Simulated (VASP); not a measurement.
# AlMo17HS36 (a cell with a defect) in VASP: notebook

Runs on AlMo17HS36 (a cell with a defect). Level: PBE. Tasks: single point.

All numbers are computed with VASP 6.6.1; they aren't measurements. Logs are shortened: lines on timing, memory, paths and dates and some standing lists are left out, and cuts for length are marked.

## (1) The cell of the first run

The cell holds a defect, 55 atoms: a = 9.367 Å, b = 9.367 Å, c = 12.083 Å, α = 90.00°, β = 90.00°, γ = 120.00°.

## (2) Single point, PBE

INCAR

```
SYSTEM = AlMo17HS36
  ALGO = Normal
  EDIFF = 1E-6
  ENCUT = 400
  GGA = PE
  GGA_COMPAT = .False.
  ISIF = 2
  ISMEAR = 0
  LASPH = .True.
  LCHARG = .False.
  LREAL = Auto
  LWAVE = .False.
  NBANDS = 262
  NELM = 120
  PREC = Accurate
  SIGMA = 0.01
```

KPOINTS

```
Automatic mesh
0
Gamma
  1 1 1
  0.25 0.25 0.25
```

POSCAR

```
AlMo17HS36
1.0
    9.3669868000      0.0000000800      0.0000000000
   -4.6834934700      8.1120484800      0.0000000000
    0.0000000000      0.0000000000     12.0827026900
Mo S Al H
17 36 1 1
Direct
    0.2222222200      0.1111111100      0.2500000000
    0.1111111100      0.2222222200      0.7500000000
    0.2222222200      0.4444444400      0.2500000000
    0.1111111100      0.5555555600      0.7500000000
    0.2222222200      0.7777777800      0.2500000000
    0.1111111100      0.8888888900      0.7500000000
    0.5555555600      0.1111111100      0.2500000000
    0.4444444400      0.2222222200      0.7500000000
    0.5555555600      0.4444444400      0.2500000000
    0.5555555600      0.7777777800      0.2500000000
    0.4444444400      0.8888888900      0.7500000000
    0.8888888900      0.1111111100      0.2500000000
    0.7777777800      0.2222222200      0.7500000000
    0.8888888900      0.4444444400      0.2500000000
    0.7777777800      0.5555555600      0.7500000000
    0.8888888900      0.7777777800      0.2500000000
    0.7777777800      0.8888888900      0.7500000000
    0.2222222200      0.1111111100      0.6213714200
    0.1111111100      0.2222222200      0.3786285800
    0.2222222200      0.1111111100      0.8786285800
    0.1111111100      0.2222222200      0.1213714200
    0.2222222200      0.4444444400      0.6213714200
    0.1111111100      0.5555555600      0.3786285800
    0.2222222200      0.4444444400      0.8786285800
    0.1111111100      0.5555555600      0.1213714200
    0.2222222200      0.7777777800      0.6213714200
    0.1111111100      0.8888888900      0.3786285800
    0.2222222200      0.7777777800      0.8786285800
    0.1111111100      0.8888888900      0.1213714200
    0.5555555600      0.1111111100      0.6213714200
    0.4444444400      0.2222222200      0.3786285800
    0.5555555600      0.1111111100      0.8786285800
    0.4444444400      0.2222222200      0.1213714200
    0.5555555600      0.4444444400      0.6213714200
    0.4444444400      0.5555555600      0.3786285800
    0.5555555600      0.4444444400      0.8786285800
    0.4444444400      0.5555555600      0.1213714200
    0.5555555600      0.7777777800      0.6213714200
    0.4444444400      0.8888888900      0.3786285800
    0.5555555600      0.7777777800      0.8786285800
    0.4444444400      0.8888888900      0.1213714200
    0.8888888900      0.1111111100      0.6213714200
    0.7777777800      0.2222222200      0.3786285800
    0.8888888900      0.1111111100      0.8786285800
    0.7777777800      0.2222222200      0.1213714200
    0.8888888900      0.4444444400      0.6213714200
    0.7777777800      0.5555555600      0.3786285800
    0.8888888900      0.4444444400      0.8786285800
    0.7777777800      0.5555555600      0.1213714200
    0.8888888900      0.7777777800      0.6213714200
    0.7777777800      0.8888888900      0.3786285800
    0.8888888900      0.7777777800      0.8786285800
    0.7777777800      0.8888888900      0.1213714200
    0.4444444400      0.5555555600      0.7500000000
    0.0971980000      0.3819320000      0.5673030000
```

Potentials or basis: VASP PAW PBE potentials, release 64 (Mo_sv, S, Al, H).

Started as:

```console
$ cat potpaw_PBE.64/Mo_sv/POTCAR potpaw_PBE.64/S/POTCAR potpaw_PBE.64/Al/POTCAR potpaw_PBE.64/H/POTCAR > POTCAR
$ mpirun -np 1 vasp_std > vasp.out
```

OUTCAR:

```text
SYSTEM = AlMo17HS36
   EDIFF = 1E-6
   ENCUT = 400
   GGA = PE
   ISIF = 2
   ISMEAR = 0
   LASPH = .True.
   LREAL = Auto
   NELM = 120
   PREC = Accurate

 ion  position               nearest neighbor table
   1  0.222  0.111  0.250-  27 2.38  29 2.38  31 2.38  33 2.38  19 2.38  21 2.38  16 3.12   3 3.12
                             5 3.12  12 3.12   9 3.12   7 3.12
   2  0.111  0.222  0.750-  22 2.38  24 2.38  42 2.38  44 2.38  18 2.38  20 2.38  17 3.12   6 3.12
                             8 3.12  13 3.12  54 3.12   4 3.12
   3  0.222  0.444  0.250-  19 2.38  21 2.38  35 2.38  37 2.38  23 2.38  25 2.38  12 3.12   1 3.12
                            14 3.12  10 3.12   5 3.12   9 3.12
   4  0.111  0.556  0.750-  26 2.38  28 2.38  46 2.38  48 2.38  22 2.38  24 2.38  11 3.12   6 3.12
                            54 3.12  15 3.12  13 3.12   2 3.12
   5  0.222  0.778  0.250-  23 2.38  25 2.38  39 2.38  41 2.38  27 2.38  29 2.38   1 3.12  16 3.12
                             7 3.12  14 3.12   3 3.12  10 3.12
   6  0.111  0.889  0.750-  18 2.38  20 2.38  50 2.38  52 2.38  26 2.38  28 2.38   8 3.12  15 3.12
                             4 3.12   2 3.12  11 3.12  17 3.12
   7  0.556  0.111  0.250-  39 2.38  41 2.38  43 2.38  45 2.38  31 2.38  33 2.38  14 3.12   9 3.12
                            10 3.12  12 3.12   5 3.12   1 3.12
   8  0.444  0.222  0.750-  34 2.38  36 2.38  18 2.38  20 2.38  30 2.38  32 2.38   6 3.12  11 3.12
                             2 3.12  15 3.12  54 3.12  13 3.12
   9  0.556  0.444  0.250-  31 2.38  33 2.38  47 2.38  49 2.38  35 2.38  37 2.38   7 3.12  14 3.12
[... 6 lines left out ...]
                            14 3.12  16 3.12   7 3.12   1 3.12
  13  0.778  0.222  0.750-  46 2.38  48 2.38  30 2.38  32 2.38  42 2.38  44 2.38  17 3.12   2 3.12
                            11 3.12   4 3.12  15 3.12   8 3.12
  14  0.889  0.444  0.250-  43 2.38  45 2.38  23 2.38  25 2.38  47 2.38  49 2.38   7 3.12  12 3.12
                             9 3.12   3 3.12   5 3.12  16 3.12
  15  0.778  0.556  0.750-  50 2.38  52 2.38  34 2.38  36 2.38  46 2.38  48 2.38   6 3.12  17 3.12
                             4 3.12   8 3.12  13 3.12  54 3.12
  16  0.889  0.778  0.250-  47 2.38  49 2.38  27 2.38  29 2.38  51 2.38  53 2.38   1 3.12  12 3.12
                            10 3.12   5 3.12   9 3.12  14 3.12
  17  0.778  0.889  0.750-  42 2.38  44 2.38  38 2.38  40 2.38  50 2.38  52 2.38   2 3.12  15 3.12
                            13 3.12   6 3.12  54 3.12  11 3.12
  18  0.222  0.111  0.621-   6 2.38   8 2.38   2 2.38
  19  0.111  0.222  0.379-   3 2.38  12 2.38   1 2.38
  20  0.222  0.111  0.879-   6 2.38   8 2.38   2 2.38
  21  0.111  0.222  0.121-   3 2.38  12 2.38   1 2.38
  22  0.222  0.444  0.621-  55 1.21   2 2.38  54 2.38   4 2.38
  23  0.111  0.556  0.379-   5 2.38  14 2.38   3 2.38
  24  0.222  0.444  0.879-   2 2.38  54 2.38   4 2.38
  25  0.111  0.556  0.121-   5 2.38  14 2.38   3 2.38
  26  0.222  0.778  0.621-   4 2.38  11 2.38   6 2.38
  27  0.111  0.889  0.379-   1 2.38  16 2.38   5 2.38
  28  0.222  0.778  0.879-   4 2.38  11 2.38   6 2.38
[... 23 lines left out ...]
  52  0.889  0.778  0.879-  15 2.38   6 2.38  17 2.38
  53  0.778  0.889  0.121-  12 2.38  10 2.38  16 2.38
  54  0.444  0.556  0.750-  38 2.38  40 2.38  22 2.38  24 2.38  34 2.38  36 2.38  11 3.12   4 3.12
                             2 3.12  17 3.12   8 3.12  15 3.12
  55  0.097  0.382  0.567-  22 1.21

  LATTYP: Found a hexagonal cell.
 ALAT       =     9.3669868000
 C/A-ratio  =     1.2899241718

  Lattice vectors:

 A1 = (   9.3669868000,   0.0000000800,   0.0000000000)
 A2 = (  -4.6834934700,   8.1120484800,   0.0000000000)
 A3 = (   0.0000000000,   0.0000000000,  12.0827026900)

Analysis of symmetry for initial positions (statically):
=====================================================================
 Subroutine PRICEL returns:
 Original cell was already a primitive cell.

 Routine SETGRP: Setting up the symmetry group for a
 hexagonal supercell.

 Subroutine GETGRP returns: Found  2 space group operations
 (whereof  1 operations were pure point group operations)
 out of a pool of 24 trial point group operations.

The static configuration has the point symmetry C_1 .
 The point group associated with its full space group is C_1h.

Analysis of symmetry for dynamics (positions and initial velocities):
=====================================================================
 Subroutine PRICEL returns:
 Original cell was already a primitive cell.

 Routine SETGRP: Setting up the symmetry group for a
 hexagonal supercell.

 Subroutine GETGRP returns: Found  2 space group operations
 (whereof  1 operations were pure point group operations)
 out of a pool of 24 trial point group operations.

[... 137 lines left out ...]

 KPOINTS: Automatic mesh

Automatic generation of k-mesh.
 Grid dimensions read from file:
 generate k-points for:    1    1    1

 Generating k-lattice:

  Cartesian coordinates                     Fractional coordinates (reciprocal lattice)
     0.106757917  0.061636713  0.000000000     1.000000000  0.000000000  0.000000000
    -0.000000001  0.123273424  0.000000000     0.000000000  1.000000000  0.000000000
     0.000000000  0.000000000  0.082762940     0.000000000  0.000000000  1.000000000

  Length of vectors
     0.123273424  0.123273424  0.082762940

  Shift w.r.t. Gamma in fractional coordinates (k-lattice)
     0.250000000  0.250000000  0.250000000

 Subroutine IBZKPT returns following result:
 ===========================================

 Found      3 irreducible k-points:

 Following reciprocal coordinates:
            Coordinates               Weight
  0.250000  0.250000  0.250000      4.000000
 -0.250000  0.500000  0.250000      4.000000
  0.500000  0.250000  0.250000      4.000000
   k-points           NKPTS =      3   k-points in BZ     NKDIM =      3   number of bands    NBANDS=    262
   number of dos      NEDOS =    301   number of ions     NIONS =     55
   total plane-waves  NPLWV = 327680
   dimension x,y,z NGX =    64 NGY =   64 NGZ =   80
   dimension x,y,z NGXF=   128 NGYF=  128 NGZF=  160
   ions per type =              17  36   1   1
   NGX,Y,Z   is equivalent  to a cutoff of  11.36, 11.36, 11.01 a.u.
   NGXF,Y,Z  is equivalent  to a cutoff of  22.72, 22.72, 22.01 a.u.
 SYSTEM =  AlMo17HS36
   PREC   = accura    normal or accurate (medium, high low for compatibility)
   ISTART =      0    job   : 0-new  1-cont  2-samecut
   ICHARG =      2    charge: 1-file 2-atom 10-const
   ISPIN  =      1    spin polarized calculation?
   LNONCOLLINEAR =      F non collinear calculations
   LSORBIT =      F    spin-orbit coupling
   LASPH  =      T    aspherical Exc in radial PAW
   ENCUT  =  400.0 eV  29.40 Ry    5.42 a.u.  15.28 15.28 19.70*2*pi/ulx,y,z
   NELM   =    120;   NELMIN=  2; NELMDL= -5     # of ELM steps
   EDIFF  = 0.1E-05   stopping-criterion for ELM
   LREAL  =      T    real-space projection
   EDIFFG = 0.1E-04   stopping-criterion for IOM
   NSW    =      0    number of steps for IOM
[... 5 lines left out ...]
   TEBEG  =    0.0;   TEEND  =   0.0 temperature during run
   PSTRESS=    0.0 pullay stress
   NELECT =     458.0000    total number of electrons
   NUPDOWN=      -1.0000    fix difference up-down
   EMIN   =  10.00;   EMAX   =-10.00  energy-range for DOS
   EFERMI =   0.00;   METHOD = LEGACY
   ISMEAR =     0;   SIGMA  =   0.01  broadening in eV -4-tet -1-fermi 0-gaus
   EFERMI_NEDOS =   21; number of points for ismear=-14 and -15
   IALGO  =     38    algorithm
   IMIX   =      4    mixing-type and parameters
     AMIX     =   0.40;   BMIX     =  1.00
     AMIX_MAG =   1.60;   BMIX_MAG =  1.00
  volume/ion in A,a.u.               =      16.69       112.65
  Fermi-wavevector in a.u.,A,eV,Ry     =   1.298370  2.453564 22.936221  1.685765
  Thomas-Fermi vector in A             =   2.429703
   LORBIT       =      0    0 simple, 1 ext, 2 COOP (PROOUT), +10 PAW based schemes
   GGA     = PE    functional components
   LHFCALC =     F    Hartree Fock is set to
   AEXX    =    0.0000 exact exchange contribution
   IVDW    =     0    specifies the selected vdW correction
   LEPSILON=     F    determine dielectric tensor
   LRPA    =     F    only Hartree local field effects (RPA)
 non-spin polarized calculation
 Gauss-broadening in eV      SIGMA  =   0.01
  energy-cutoff  :      400.00
  volume of cell :      918.11
 maximum number of plane-waves:     16670
 NGX is ok and might be reduce to    64
   NGX = 31   NGY = 31   NGZ = 39

 number of electron     458.0000004 magnetization

 Free energy of the ion-electron system (eV)
  ---------------------------------------------------
  ext. energy  EPLUGINS =         0.00000000
  ---------------------------------------------------
  free energy    TOTEN  =      -382.72443271 eV

  energy without entropy =     -382.72443271  energy(sigma->0) =     -382.72443271

 E-fermi :   7.8392     XC(G=0): -11.0527

 val. band max:        7.7627546364   @ k =  -0.2500   0.5000   0.2500
 cond. band min:       7.8977577810   @ k =   0.2500   0.2500   0.2500
 fundamental gap:      0.1350031446
 Fermi energy:         7.8391813974

 k-point     1 :       0.2500    0.2500    0.2500
  band No.  band energies     occupation
      1     -53.4483      2.00000
      2     -53.4426      2.00000
      3     -53.4381      2.00000
      4     -53.4358      2.00000
      5     -53.4256      2.00000
      6     -53.4219      2.00000
[... 721 lines left out ...]
    240       9.7602      0.00000
    241       9.7685      0.00000
 [bands above 241 left out]

------------------------ aborting loop because EDIFF is reached ----------------------------------------

  FORCE on cell =-STRESS in cart. coord.  units (eV):
  Direction    XX          YY          ZZ          XY          YZ          ZX
  --------------------------------------------------------------------------------------
  -------------------------------------------------------------------------------------
  Total       53.0955162     51.4721322     48.2879578      1.4058918      2.4892108      4.3114397
  in kB       92.6560737     89.8231342     84.2664861      2.4533976      4.3438791      7.5238193
  external PRESSURE =      88.9152313 kB  Pullay stress =       0.0000000 kB

 VOLUME and BASIS-vectors are now :
 -----------------------------------------------------------------------------
  energy-cutoff  :      400.00
  volume of cell :      918.11
      direct lattice vectors                 reciprocal lattice vectors
     9.366986800  0.000000080  0.000000000     0.106757917  0.061636713  0.000000000
    -4.683493470  8.112048480  0.000000000    -0.000000001  0.123273424  0.000000000
     0.000000000  0.000000000 12.082702690     0.000000000  0.000000000  0.082762940

 POSITION                                       TOTAL-FORCE (eV/Angst)
 -----------------------------------------------------------------------------------
      1.56116      0.90134      3.02068         0.024924      0.001414      0.021920
     -0.00000      1.80268      9.06203        -0.014843     -1.188025      0.608935
     -0.00000      3.60535      3.02068         0.014416      0.008323     -0.034484
     -1.56116      4.50669      9.06203        -1.036281      0.581158      0.608935
     -1.56116      6.30937      3.02068         0.013686      0.020878      0.021920
     -3.12233      7.21071      9.06203        -0.055322     -0.031940     -0.060403
[... 47 lines left out ...]
      1.56116      4.50669      9.06203         1.001368      0.578140      1.141246
     -0.87832      3.09825      6.85455        -3.715275     -2.145015     -3.503898
 -----------------------------------------------------------------------------------
    total drift:                               -0.000807      0.003345     -0.000119

  FREE ENERGIE OF THE ION-ELECTRON SYSTEM (eV)
  ---------------------------------------------------
  free  energy   TOTEN  =      -382.7244327110 eV

  energy  without entropy=     -382.7244327110  energy(sigma->0) =     -382.72443271
```

Run time: 42 min. Hardware: 1 thread of Intel Xeon 8259CL, shared host; peak memory 0.88 GiB.

What came out:

```yaml
Free_energy: -382.7244 eV
Pressure: 8.9 GPa
Largest_force: 5.539 eV/Å
Band_gap_on_the_k_mesh: 0.14 eV
```

Forces on the atoms (eV/Å):
```
Mo   0.025  0.001  0.022
Mo  -0.015 -1.188  0.609
Mo   0.014  0.008 -0.034
Mo  -1.036  0.581  0.609
Mo   0.014  0.021  0.022
Mo  -0.055 -0.032 -0.060
Mo  -0.014 -0.008  0.012
Mo   0.257 -0.545  0.103
Mo   0.004 -0.014  0.009
Mo  -0.010  0.011  0.009
Mo  -0.343  0.495  0.103
Mo  -0.018 -0.007  0.004
Mo   0.000  0.000  0.075
Mo  -0.015 -0.012  0.004
Mo   0.565 -0.372 -0.033
Mo  -0.001  0.000  0.009
Mo  -0.039  0.675 -0.033
S    0.009  0.142 -0.525
S    0.018 -0.047  0.436
S   -0.032  0.158  0.480
S    0.001  0.008 -0.516
S    3.203  1.849  1.345
S   -0.031  0.038  0.436
S    0.069  0.040 -0.107
S    0.008 -0.003 -0.516
S    0.128 -0.064 -0.525
S   -0.002 -0.001  0.497
S    0.121 -0.106  0.480
S   -0.003 -0.001 -0.505
S   -0.036 -0.021 -0.547
S    0.002 -0.003  0.509
S   -0.019 -0.011  0.437
S    0.000  0.003 -0.521
S   -0.010  0.003 -0.057
S    0.008  0.005  0.484
S    0.225 -0.081  0.120
S    0.000  0.000 -0.481
S   -0.003 -0.010 -0.057
S   -0.001  0.003  0.509
S    0.043  0.235  0.120
S    0.003 -0.002 -0.521
S   -0.044 -0.130 -0.385
S   -0.010 -0.006  0.513
S    0.042  0.059  0.391
S   -0.001  0.000 -0.531
S   -0.134  0.027 -0.385
S   -0.003 -0.002  0.522
S    0.073  0.007  0.391
S   -0.002 -0.002 -0.520
S   -0.105 -0.060 -0.559
S   -0.003 -0.001  0.522
S   -0.130 -0.075  0.518
S   -0.003 -0.001 -0.520
Al   1.001  0.578  1.141
H   -3.715 -2.145 -3.504
```

Stress tensor (GPa, compression positive):
```
9.27 0.25 0.75
0.25 8.98 0.43
0.75 0.43 8.43
```

[end of part 1 of 2]
